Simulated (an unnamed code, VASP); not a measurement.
**AlRu: VASP beside the unnamed code**

Aim: how closely do two programs agree when they are given the same cell, functional and k mesh? The cell is taken from a series of runs on this material, whose earlier steps may have relaxed, scaled, displaced or heated it; both programs get it as it stands.

Method: plane waves, with VASP 6.6.1 beside it; LDA, in the unnamed code.

## 1. The starting structure

The structure is trigonal, space group R-3m (No. 166). Conventional cell: a = 4.302 Å, b = 4.302 Å, c = 5.028 Å, α = 90.00°, β = 90.00°, γ = 120.00°. Nearest to Al lie 8 Ru at 2.51 to 2.62 Å. Nearest to Ru lie 8 Al at 2.51 to 2.62 Å. Farther neighbours are not listed.

As a file:

```cif
data_structure
_symmetry_space_group_name_H-M 'R-3m:H'
_symmetry_Int_Tables_number 166
_cell_length_a 4.3024
_cell_length_b 4.3024
_cell_length_c 5.0283
_cell_angle_alpha 90.000
_cell_angle_beta 90.000
_cell_angle_gamma 120.000
_cell_volume 80.61
loop_
_atom_site_label
_atom_site_type_symbol
_atom_site_symmetry_multiplicity
_atom_site_Wyckoff_symbol
_atom_site_fract_x
_atom_site_fract_y
_atom_site_fract_z
_atom_site_occupancy
Al1 Al 3 a 0.00000 0.00000 0.00000 1
Ru1 Ru 3 b 0.00000 0.00000 0.50000 1
```

## 2. The unnamed code: zone-centre phonons, LDA

The unnamed code runs on its PAW soft_1 files.

Second derivatives magnify differences that forces hide, and they need a tight electronic threshold.

The input, input.yaml:

```yaml
crystal:
  lattice:
    - [2.9958586485, -0.0463888642, -0.0463888642]
    - [-0.0463888642, 2.9958586485, -0.0463888642]
    - [-0.0463888642, -0.0463888642, 2.9958586485]
  atoms:
    - { symbol: Al, position: [0.0, 0.0, 0.0] }
    - { symbol: Ru, position: [0.5, 0.5, 0.5] }
kpoints:
  mp_grid: { grid: [16, 16, 16] }
hamiltonian:
  xc: lda
  pseudopotentials: { kind: paw, paw: { folder: soft_1 }, xc_functional: pbe }
scf:
  occupations: { method: methfessel_paxton, width: 0.2 }
output:
  eigenvalues: true
phonons:
  method: dfpt
```

Started as:

```console
$ dft run input.yaml --threads 4 --pin off --max-ram 10240MiB --backend cpu --events-out ev --progress --plain --runs-dir out
```

Numbers of over 12 decimals in the logs are rounded to 6 here.

What it wrote:

```text
Engine: dft, aarch64-unknown-linux-gnu
Pseudopotentials: kind: paw
Pseudopotential: Al, paw, valence charge 3, recommended cutoff 420 eV (normal), soft_1/Al.paw
Pseudopotential: Ru, paw, valence charge 16, recommended cutoff 420 eV (normal), soft_1/Ru.paw
Functional definition: SPW92
  exchange = slater_x
  correlation = pw_c
Crystal: 2 atoms, lattice volume = 26.869 Å³
Basis set: ecut = 420 eV, 497 PW (Γ), exchange–correlation on 48×48×48 points (8 copies of the dense FFT grid, shifted against one another)
Bands: 14, of which v1, the nominal top of the filled ones, is band 10 counted from 1 (9 counted from 0)
Symmetry: 12 space group operations
k-points: 1098 of 4096 (irreducible under 2 space group operations, time reversal used)
Non-local potential: Al, projectors of the file, l = 0: 2, l = 1: 2, l = 2: 1
Non-local potential: Ru, projectors of the file, l = 0: 3, l = 1: 2, l = 2: 2, l = 3: 1
PAW form: soft (Blöchl's): semilocal exchange-correlation on the pseudo side does not see the compensation charge
PAW frozen core: Al, regenerated for the run's functional, and the local potential with it (the file was generated under x = pbe(κ = 0.804, μ = 0.219515), c = pbe(β = 0.066725))
PAW frozen core: Ru, regenerated for the run's functional, and the local potential with it (the file was generated under x = pbe(κ = 0.804, μ = 0.219515), c = pbe(β = 0.066725))
PAW one-centre angular grid: Al, 110 points (default); XC on 64 Gauss nodes
PAW one-centre angular grid: Ru, 590 points (default); XC on 64 Gauss nodes
Initial density: superposition of atomic densities (chi_scale 0.1, normalization cell, long waves kept (reshape's long-wave potential 0.00 eV rms))
Initial wavefunctions: pseudopotential atomic-orbital guess
Functional: x = slater, c = lda
SCF iter   1: F=—  HF=-6273.480545 eV  |F-HF|=—  |Δ(HF+E_count)|=         —  Δρ=1.15e-1  dr2=4.25e0  ethr=3.10e-3  ⟨swp⟩=4.6  Hψ=73500  notcnv=0
preconditioner: auto → none  [metal: Δε(μ)=0.023 eV  Ē_g=8.697 eV  σ=0.200 eV  W_gap=0.10  n_scr=6 (ndim 8)  ℏωp=23.8 eV  f_vac=0.000  D(μ)=1.51/eV (n_scr^D=18)  sad-step TF]
SCF iter   2: F=—  HF=-6272.796798 eV  |F-HF|=—  |Δ(HF+E_count)|=   6.84e-1  S|Δr|=    0.00e0  Δρ=6.79e-2  dr2=1.55e0  ethr=3.10e-3  ⟨swp⟩=3.0  Hψ=35014  notcnv=0  defer=66
SCF iter   3: F=—  HF=-6272.435726 eV  |F-HF|=—  |Δ(HF+E_count)|=   3.61e-1  S|Δr|=    0.00e0  Δρ=4.12e-3  dr2=5.00e-3  ethr=3.10e-3  ⟨swp⟩=2.0  Hψ=25284  notcnv=0  defer=66
SCF iter   4: F=—  HF=-6272.434925 eV  |F-HF|=—  |Δ(HF+E_count)|=   8.01e-4  S|Δr|=    0.00e0  Δρ=5.63e-4  dr2=2.10e-5  ethr=2.63e-5  ⟨swp⟩=1.2  Hψ=24289  notcnv=0  defer=66
SCF iter   5: F=—  HF=-6272.434935 eV  |F-HF|=—  |Δ(HF+E_count)|=   9.24e-6  S|Δr|=    0.00e0  Δρ=1.57e-4  dr2=3.57e-6  ethr=1.11e-7  ⟨swp⟩=2.0  Hψ=25425  notcnv=0  defer=66
SCF iter   6: F=—  HF=-6272.434933 eV  |F-HF|=—  |Δ(HF+E_count)|=   1.33e-6  S|Δr|=    0.00e0  Δρ=2.26e-5  dr2=4.50e-8  ethr=1.88e-8  ⟨swp⟩=2.2  Hψ=24620  notcnv=0  defer=66
SCF iter   7: F=—  HF=-6272.434934 eV  |F-HF|=—  |Δ(HF+E_count)|=   9.50e-7  S|Δr|=    0.00e0  Δρ=4.72e-6  dr2=4.53e-9  ethr=2.37e-10  ⟨swp⟩=2.2  Hψ=25389  notcnv=0  defer=66
SCF iter   8: F=—  HF=-6272.434934 eV  |F-HF|=—  |Δ(HF+E_count)|=   1.39e-9  S|Δr|=    0.00e0  Δρ=4.12e-7  dr2=1.98e-11  ethr=2.39e-11  ⟨swp⟩=2.8  Hψ=25298  notcnv=0  defer=66
SCF iter   9: F=-6272.434934 eV  HF=-6272.434934 eV  |F-HF|=9.09e-13  |Δ(HF+E_count)|=  9.09e-12  S|Δr|=    0.00e0  Δρ=3.87e-8  dr2=2.25e-13  ethr=1.00e-12  ⟨swp⟩=5.3  Hψ=58589  notcnv=0
the search or the solves at the SCF's close seem to have found levels that the self-consistency loop had missed (the run counts 2). By its estimate they hold under 1e-12 electrons; where the run keeps them, the occupations were computed again with them
SCF 1 converged in 9 iterations: F = -6272.434934 eV  dr2 = 2.25e-13
  greatest PAW one-centre occupation: 1.000 electrons in one spin orbital (limit 2), on the Ru atom at site 1 (counted from 0), in its partial waves of l = 0
DFPT response loops at Γ: preconditioner auto → Kerker (q_TF=auto, 2.575 Å⁻¹) (partly filled bands, converged f_vac=0.000); β = 1.00, the filter's whole step (`scf.mixing.beta` (0.50) is not read by the response loops under this deck's `scf.mixing.preconditioner`; to damp them name `kerker` or `kerker_dos`, under which they read `scf.mixing.beta`, and type it under 1.00, their step now; both keys bind the ground state too); Broyden in place of MSR1
SCF converged after 9 iterations
Stability not checked: this state was not tested for a lower state beside it, because cold or Methfessel-Paxton smearing, or corrected tetrahedra, fill the levels in a way that the test cannot read (fill_not_monotonic; see scf.lower_state_search)
Free energy (F): -6272.434934 eV
Harris-Foulkes:  -6272.434934 eV  (|F-HF|=9.09e-13)
Internal energy: -6272.433807 eV  (E = F + TS)
E sigma→0 (E₀):  -6272.434652 eV
Entropy (-TS):   -0.001127 eV (-0.564 meV/atom)
Fermi energy:    15.661000 eV
--- Per-component energies (eV) ---
  E_band       = -127.706174
  E_kinetic    = 487.998354
  E_local      = -1821.029262  (includes V_loc(G=0)·N_el)
  E_nonlocal   = 431.645336
  E_hartree    = 657.748580
  E_xc         = -208.144961
  E_vxc        = -246.205497  (∫ρ·V_xc dr)
  E_paw        = -3828.878010  (= ΣΔE_a)
  E_vpaw       = -295.612849  (= ΣTr[D̂ρ^β])
  E_aug_tail   = 0.000565  (compensation charges beyond the density's cutoff)
  E_ewald      = -1992.401810
  E_core_change = 0.627401  (= ΣΔE_core)
  E_smearing   = -0.001127  (= −TS)
  E_closure    = -0.000000  (closes the sum)
  Σ components = -6272.434934   (vs F -6272.434934, Δ=0.00e0)
--- Band table (eV; the first three rows and the last of 1098) ---
  k-point 0: bands = [... 6 lower, 12.0874, 15.6686, 15.8932, 15.8932, 21.6206, 21.6980, 21.6980, 26.6516]
  k-point 1: bands = [... 6 lower, 12.1142, 15.5984, 15.8016, 15.8758, 21.2936, 21.8090, 21.8423, 26.4803]
  k-point 2: bands = [... 6 lower, 12.1885, 15.3699, 15.5596, 15.8761, 20.4488, 22.2428, 22.2435, 26.0208]
  k-point 1097: bands = [... 6 lower, 11.1525, 17.2322, 17.2322, 18.0295, 19.5136, 19.5136, 20.3747, 24.0076]
--- Phonons (Γ-DFPT): 2 representative perturbations + reference, on 1098 of 4096 k-points (Σ response iterations 6) ---
  k mesh reduced under 2 symmetry operations, with k and −k counted as one. Each operation leaves every solved perturbation unchanged. A smaller set is not used because it would not reduce the number of displacements times k-points to solve
  ASR residual: 5.732e-5 → 0.000e0 eV/Å²; symmetrization residual: 2.988e-6 eV/Å²
  ASR residual per site (eV/Å²): 1.04e-5 5.73e-5
  Γ frequencies (cm⁻¹): 0.00 0.00 0.00 275.40 275.40 344.84
  non-analytic LO–TO correction: not included (Born effective charges unavailable; polar crystals: no LO–TO splitting at Γ)
```

It took 22 s on 4 threads of Arm Neoverse V2, shared host; peak memory 1.3 GiB.

## 3. VASP: zone-centre phonons, LDA

The same cell, functional (in two slightly different forms), mesh and smearing now go to VASP, with its own data sets.

Lines of VASP's logs that name or quote its potential files are left out.

The input, INCAR:

```
SYSTEM = AlRu
PREC = Accurate
ENCUT = 500
EDIFF = 1E-08
NELM = 120
ISMEAR = 1
SIGMA = 0.2
LREAL = .FALSE.
ALGO = Normal
GGA = CA
NBANDS = 14
LASPH = .TRUE.
LORBIT = 11
LWAVE = .FALSE.
LCHARG = .FALSE.
ISIF = 2
IBRION = 8
GGA_COMPAT = .FALSE.
KPAR = 2
```

The input, POSCAR:

```
AlRu
1.0
    2.9958586485     -0.0463888642     -0.0463888642
   -0.0463888642      2.9958586485     -0.0463888642
   -0.0463888642     -0.0463888642      2.9958586485
Al Ru
1 1
Direct
    0.0000000000      0.0000000000      0.0000000000
    0.5000000000      0.5000000000      0.5000000000
```

The input, KPOINTS:

```
Automatic mesh
0
Gamma
16 16 16
0 0 0
```

Potentials, in the order of the species: Al and Ru_pv (LDA family, release 64).

Started as:

```console
$ mpirun -np 2 vasp_std
```

What it wrote:

```text
[banner, memory and clock lines left out]
running    2 mpi-ranks, on    1 nodes
 distrk:  each k-point on    1 cores,    2 groups
 distr:  one band on    1 cores,    1 groups

 POSCAR found type information on POSCAR AlRu
 POSCAR found :  2 types and       2 ions
 LDA part: xc-table for (Slater(with rela. corr.)+CA(PZ))
 , standard interpolation
 POSCAR, INCAR and KPOINTS ok, starting setup
 FFT: planning ... GRIDC
 FFT: planning ... GRID_SOFT
 FFT: planning ... GRID
 WAVECAR not read
 entering main loop
       N       E                     dE             d eps       ncg     rms          rms(c)
DAV:   1     0.110587906308E+03    0.11059E+03   -0.92171E+03 12020   0.109E+03
DAV:   2    -0.149461920670E+02   -0.12553E+03   -0.11988E+03 12828   0.314E+02
DAV:   3    -0.167927145728E+02   -0.18465E+01   -0.18361E+01 14370   0.404E+01
DAV:   4    -0.168070759334E+02   -0.14361E-01   -0.14357E-01 15118   0.358E+00
DAV:   5    -0.168072975304E+02   -0.22160E-03   -0.22158E-03 14934   0.366E-01    0.122E+01
DAV:   6    -0.162238598325E+02    0.58344E+00   -0.26266E+00 12078   0.185E+01    0.236E+00
DAV:   7    -0.161421735143E+02    0.81686E-01   -0.23020E-01 12222   0.568E+00    0.210E+00
DAV:   8    -0.161216030872E+02    0.20570E-01   -0.23788E-02 14508   0.121E+00    0.201E-01
DAV:   9    -0.161214118266E+02    0.19126E-03   -0.76889E-04 14734   0.176E-01    0.127E-01
DAV:  10    -0.161213885945E+02    0.23232E-04   -0.46184E-05 14300   0.815E-02    0.122E-02
DAV:  11    -0.161213873441E+02    0.12504E-05   -0.46415E-06 15094   0.264E-02    0.777E-03
DAV:  12    -0.161213872508E+02    0.93277E-07   -0.19397E-07 14776   0.477E-03    0.114E-03
DAV:  13    -0.161213872463E+02    0.45386E-08   -0.88275E-09 11078   0.114E-03
   1 F= -.16121387E+02 E0= -.16121005E+02  d E =-.114582E-02
 Linear response reoptimize wavefunctions to high precision
DAV:   1    -0.161213872463E+02   -0.18190E-11   -0.72137E-10 11818   0.298E-04
 Linear response DOF=           2
 Linear response progress:
  Degree of freedom:   1/  2
       N       E                     dE             d eps       ncg     rms          rms(c)
RMM:   1    -0.657397388537E-02   -0.65740E-02    0.39172E-03 57553   0.109E+00
RMM:   2    -0.607615222378E-02    0.49782E-03   -0.40372E-04 45874   0.146E-01    0.613E-02
RMM:   3    -0.601363884317E-02    0.62513E-04   -0.17629E-04 45057   0.804E-02    0.289E-02
RMM:   4    -0.607481527094E-02   -0.61176E-04   -0.89127E-05 48215   0.537E-02    0.717E-03
RMM:   5    -0.607557751765E-02   -0.76225E-06   -0.27675E-06 46701   0.154E-02    0.192E-03
RMM:   6    -0.607889627799E-02   -0.33188E-05   -0.27268E-07 52484   0.425E-03    0.791E-04
RMM:   7    -0.607727261682E-02    0.16237E-05   -0.30834E-08 50638   0.125E-03    0.119E-04
RMM:   8    -0.607738956421E-02   -0.11695E-06   -0.32771E-09 53373   0.332E-04    0.883E-05
RMM:   9    -0.607747830906E-02   -0.88745E-07   -0.83499E-09 56415   0.106E-04    0.289E-05
RMM:  10    -0.607749075773E-02   -0.12449E-07    0.88639E-09 56371   0.470E-05    0.490E-06
RMM:  11    -0.607750075218E-02   -0.99945E-08    0.28521E-09 59650   0.300E-05    0.197E-06
 first order change of Fermi-energy  -0.19276E-03
 force on displaced ion       1 direction 1 :  -7.190  -1.144  -1.144
 Linear response progress:
  Degree of freedom:   2/  2
       N       E                     dE             d eps       ncg     rms          rms(c)
RMM:   1    -0.532094490499E+00   -0.53209E+00    0.42122E+00 31574   0.646E+01
RMM:   2    -0.642550033254E+00   -0.11046E+00   -0.12391E-01 45254   0.315E+00    0.155E-01
RMM:   3    -0.642842190509E+00   -0.29216E-03   -0.21593E-03 54085   0.368E-01    0.882E-02
RMM:   4    -0.642393018041E+00    0.44917E-03   -0.23163E-04 54936   0.140E-01    0.201E-02
RMM:   5    -0.642330291202E+00    0.62727E-04   -0.19424E-05 58774   0.364E-02    0.105E-02
RMM:   6    -0.642274232043E+00    0.56059E-04   -0.22310E-06 59216   0.115E-02    0.710E-04
RMM:   7    -0.642275979662E+00   -0.17476E-05   -0.41635E-07 62542   0.267E-03    0.461E-04
RMM:   8    -0.642277963634E+00   -0.19840E-05   -0.44990E-07 61458   0.106E-03    0.137E-04
RMM:   9    -0.642279107088E+00   -0.11435E-05   -0.32521E-07 64199   0.559E-04    0.537E-05
RMM:  10    -0.642279889134E+00   -0.78205E-06   -0.19896E-07 67011   0.353E-04    0.139E-05
RMM:  11    -0.642280018179E+00   -0.12904E-06   -0.12221E-07 66907   0.244E-04    0.633E-06
RMM:  12    -0.642280020253E+00   -0.20734E-08   -0.77843E-08 72396   0.195E-04    0.269E-06
 first order change of Fermi-energy  -0.46498E-03
 force on displaced ion       2 direction 1 :  -7.192  -1.144  -1.144
 Linear response finished
```

OUTCAR, selected parts (step 3):

```text
ion  position               nearest neighbor table
   1  0.000  0.000  0.000-   2 2.51   2 2.51   2 2.62   2 2.62   2 2.62   2 2.62   2 2.62   2 2.62

  LATTYP: Found a trigonal (rhomboedric) cell.
 ALAT       =     2.9965768629
 COS(alpha) =    -0.0307141674

 Subroutine GETGRP returns: Found 12 space group operations
 (whereof 12 operations were pure point group operations)

The static configuration has the point symmetry D_3d.

 Found    417 irreducible k-points:

   k-points           NKPTS =    417   k-points in BZ     NKDIM =    417   number of bands    NBANDS=     14

   dimension x,y,z NGX =    24 NGY =   24 NGZ =   24
   dimension x,y,z NGXF=    48 NGYF=   48 NGZF=   48

   ENCUT  =  500.0 eV  36.75 Ry    6.06 a.u.   5.46  5.46  5.46*2*pi/ulx,y,z

   NELECT =      17.0000    total number of electrons

 k-points in reciprocal lattice and weights: Automatic mesh
   0.00000000  0.00000000  0.00000000       0.000
   0.06250000 -0.00000000  0.00000000       0.001
   0.12500000 -0.00000000  0.00000000       0.001
   0.18750000 -0.00000000  0.00000000       0.001
   0.25000000 -0.00000000  0.00000000       0.001
   0.31250000 -0.00000000  0.00000000       0.001
   0.37500000 -0.00000000  0.00000000       0.001
   0.43750000 -0.00000000 -0.00000000       0.001
   0.50000000 -0.00000000  0.00000000       0.001
[...]
-0.43750000  0.50000000  0.43750000       0.001
   0.50000000  0.50000000  0.50000000       0.000

 average (electrostatic) potential at core
       1 -66.9047       2 -68.4968

  Total       -1.3211032     -1.3211032     -1.3211032      0.7089186      0.7089186      0.7089186
  in kB      -78.7769359    -78.7769359    -78.7769359     42.2725761     42.2725761     42.2725761
  external PRESSURE =     -78.7769359 kB  Pullay stress =       0.0000000 kB

  energy-cutoff  :      500.00
  volume of cell :       26.87
      direct lattice vectors                 reciprocal lattice vectors
     2.995858649 -0.046388864 -0.046388864     0.333956780  0.005252427  0.005252427
    -0.046388864  2.995858649 -0.046388864     0.005252427  0.333956780  0.005252427
    -0.046388864 -0.046388864  2.995858649     0.005252427  0.005252427  0.333956780

 POSITION                                       TOTAL-FORCE (eV/Angst)
 -----------------------------------------------------------------------------------
      0.00000      0.00000      0.00000        -0.000000     -0.000000      0.000000
      1.45154      1.45154      1.45154         0.000000      0.000000      0.000000
 -----------------------------------------------------------------------------------
    total drift:                                0.000000     -0.000000     -0.000000

 Eigenvectors and eigenvalues of the dynamical matrix
 ----------------------------------------------------

   1 f  =   10.429594 THz    65.531072 2PiTHz  347.893810 cm-1    43.133316 meV
             X         Y         Z           dx          dy          dz
      0.000000  0.000000  0.000000     0.512912    0.512912    0.512912
      1.451540  1.451540  1.451540    -0.265055   -0.265055   -0.265055

   2 f  =    8.330030 THz    52.339124 2PiTHz  277.859902 cm-1    34.450222 meV
             X         Y         Z           dx          dy          dz
      0.000000  0.000000  0.000000     0.362684    0.362684   -0.725367
      1.451540  1.451540  1.451540    -0.187423   -0.187423    0.374845

   3 f  =    8.330030 THz    52.339124 2PiTHz  277.859902 cm-1    34.450222 meV
             X         Y         Z           dx          dy          dz
      0.000000  0.000000  0.000000    -0.628187    0.628187    0.000000
      1.451540  1.451540  1.451540     0.324625   -0.324625   -0.000000

   4 f/i=    0.000593 THz     0.003728 2PiTHz    0.019792 cm-1     0.002454 meV
             X         Y         Z           dx          dy          dz
      0.000000  0.000000  0.000000    -0.271403    0.359614   -0.088211
      1.451540  1.451540  1.451540    -0.525195    0.695894   -0.170699

   5 f/i=    0.000593 THz     0.003728 2PiTHz    0.019792 cm-1     0.002454 meV
             X         Y         Z           dx          dy          dz
      0.000000  0.000000  0.000000    -0.258552   -0.105766    0.364318
      1.451540  1.451540  1.451540    -0.500328   -0.204668    0.704996

   6 f/i=    0.000732 THz     0.004600 2PiTHz    0.024418 cm-1     0.003027 meV
             X         Y         Z           dx          dy          dz
      0.000000  0.000000  0.000000    -0.265055   -0.265055   -0.265055
      1.451540  1.451540  1.451540    -0.512912   -0.512912   -0.512913

 ELASTIC MODULI CONTR FROM IONIC RELAXATION (kBar)
 Direction    XX          YY          ZZ          XY          YZ          ZX
 --------------------------------------------------------------------------------
 XX           0.0000      0.0000      0.0000      0.0000      0.0000      0.0000
 YY           0.0000      0.0000      0.0000      0.0000      0.0000      0.0000
 ZZ           0.0000      0.0000      0.0000      0.0000      0.0000      0.0000
 XY           0.0000      0.0000      0.0000      0.0000      0.0000      0.0000
 YZ           0.0000      0.0000      0.0000      0.0000      0.0000      0.0000
 ZX           0.0000      0.0000      0.0000      0.0000      0.0000      0.0000
 --------------------------------------------------------------------------------
```

## 4. Side by side

Known differences besides the potentials themselves: the two LDA forms differ slightly; the data sets hold 19 valence electrons in the unnamed code (on its PAW soft_1 files) and 17 in VASP; the cutoff is 420 eV in the unnamed code and 500 eV in VASP; VASP's log shows a relativistic correction to its local exchange, the unnamed code's none. Total energies have different zeros and are not compared.

Both answers:

| quantity | unnamed code | VASP | difference |
| --- | --- | --- | --- |
| optical mode 1 to 2 (cm⁻¹) | 275.4 | 277.9 | -0.89 % |
| optical mode 3 (cm⁻¹) | 344.8 | 347.9 | -0.88 % |

Modes are paired by rising frequency, not by their patterns, so a pair may set unlike modes beside each other; they are those without the splitting of longitudinal modes.

## 5. What came out

```json
{
 "r.m.s. difference of the optical zone-centre modes, each program's sorted by frequency (zone-centre phonons, LDA)": "2.7 cm⁻¹",
 "difference in optical mode 1 to 2 (zone-centre phonons, LDA)": "-0.9 %"
}
```

In words: The r.m.s. difference of the optical zone-centre modes, each program's sorted by frequency is 2.7 cm⁻¹ (zone-centre phonons, LDA). The data sets hold unlike numbers of valence electrons (19 in the unnamed code and 17 in VASP), so part of the differences may come from the potentials. Among the rows given in per cent, the largest difference of the zone-centre phonons, LDA pair is in optical mode 1 to 2, -0.9 %. Such differences can come from data sets, numerical settings and the points named under the comparisons, not from the functional's error against experiment.

[Lines on the potential files, build, host, timing and source positions are cut from VASP's logs without a mark.]

[Logs are printed without paths, hosts, clocks, repeated set-up lines and the standing remarks that a program may print on its own settings, such as how far it seeks lower states.]

[Hosts, paths, dates, database ids (printed as entryN), source tags and the programs' standing remarks are cut or masked in the printed files.]

[VASP runs that did not converge can be left out without a line of their own.]
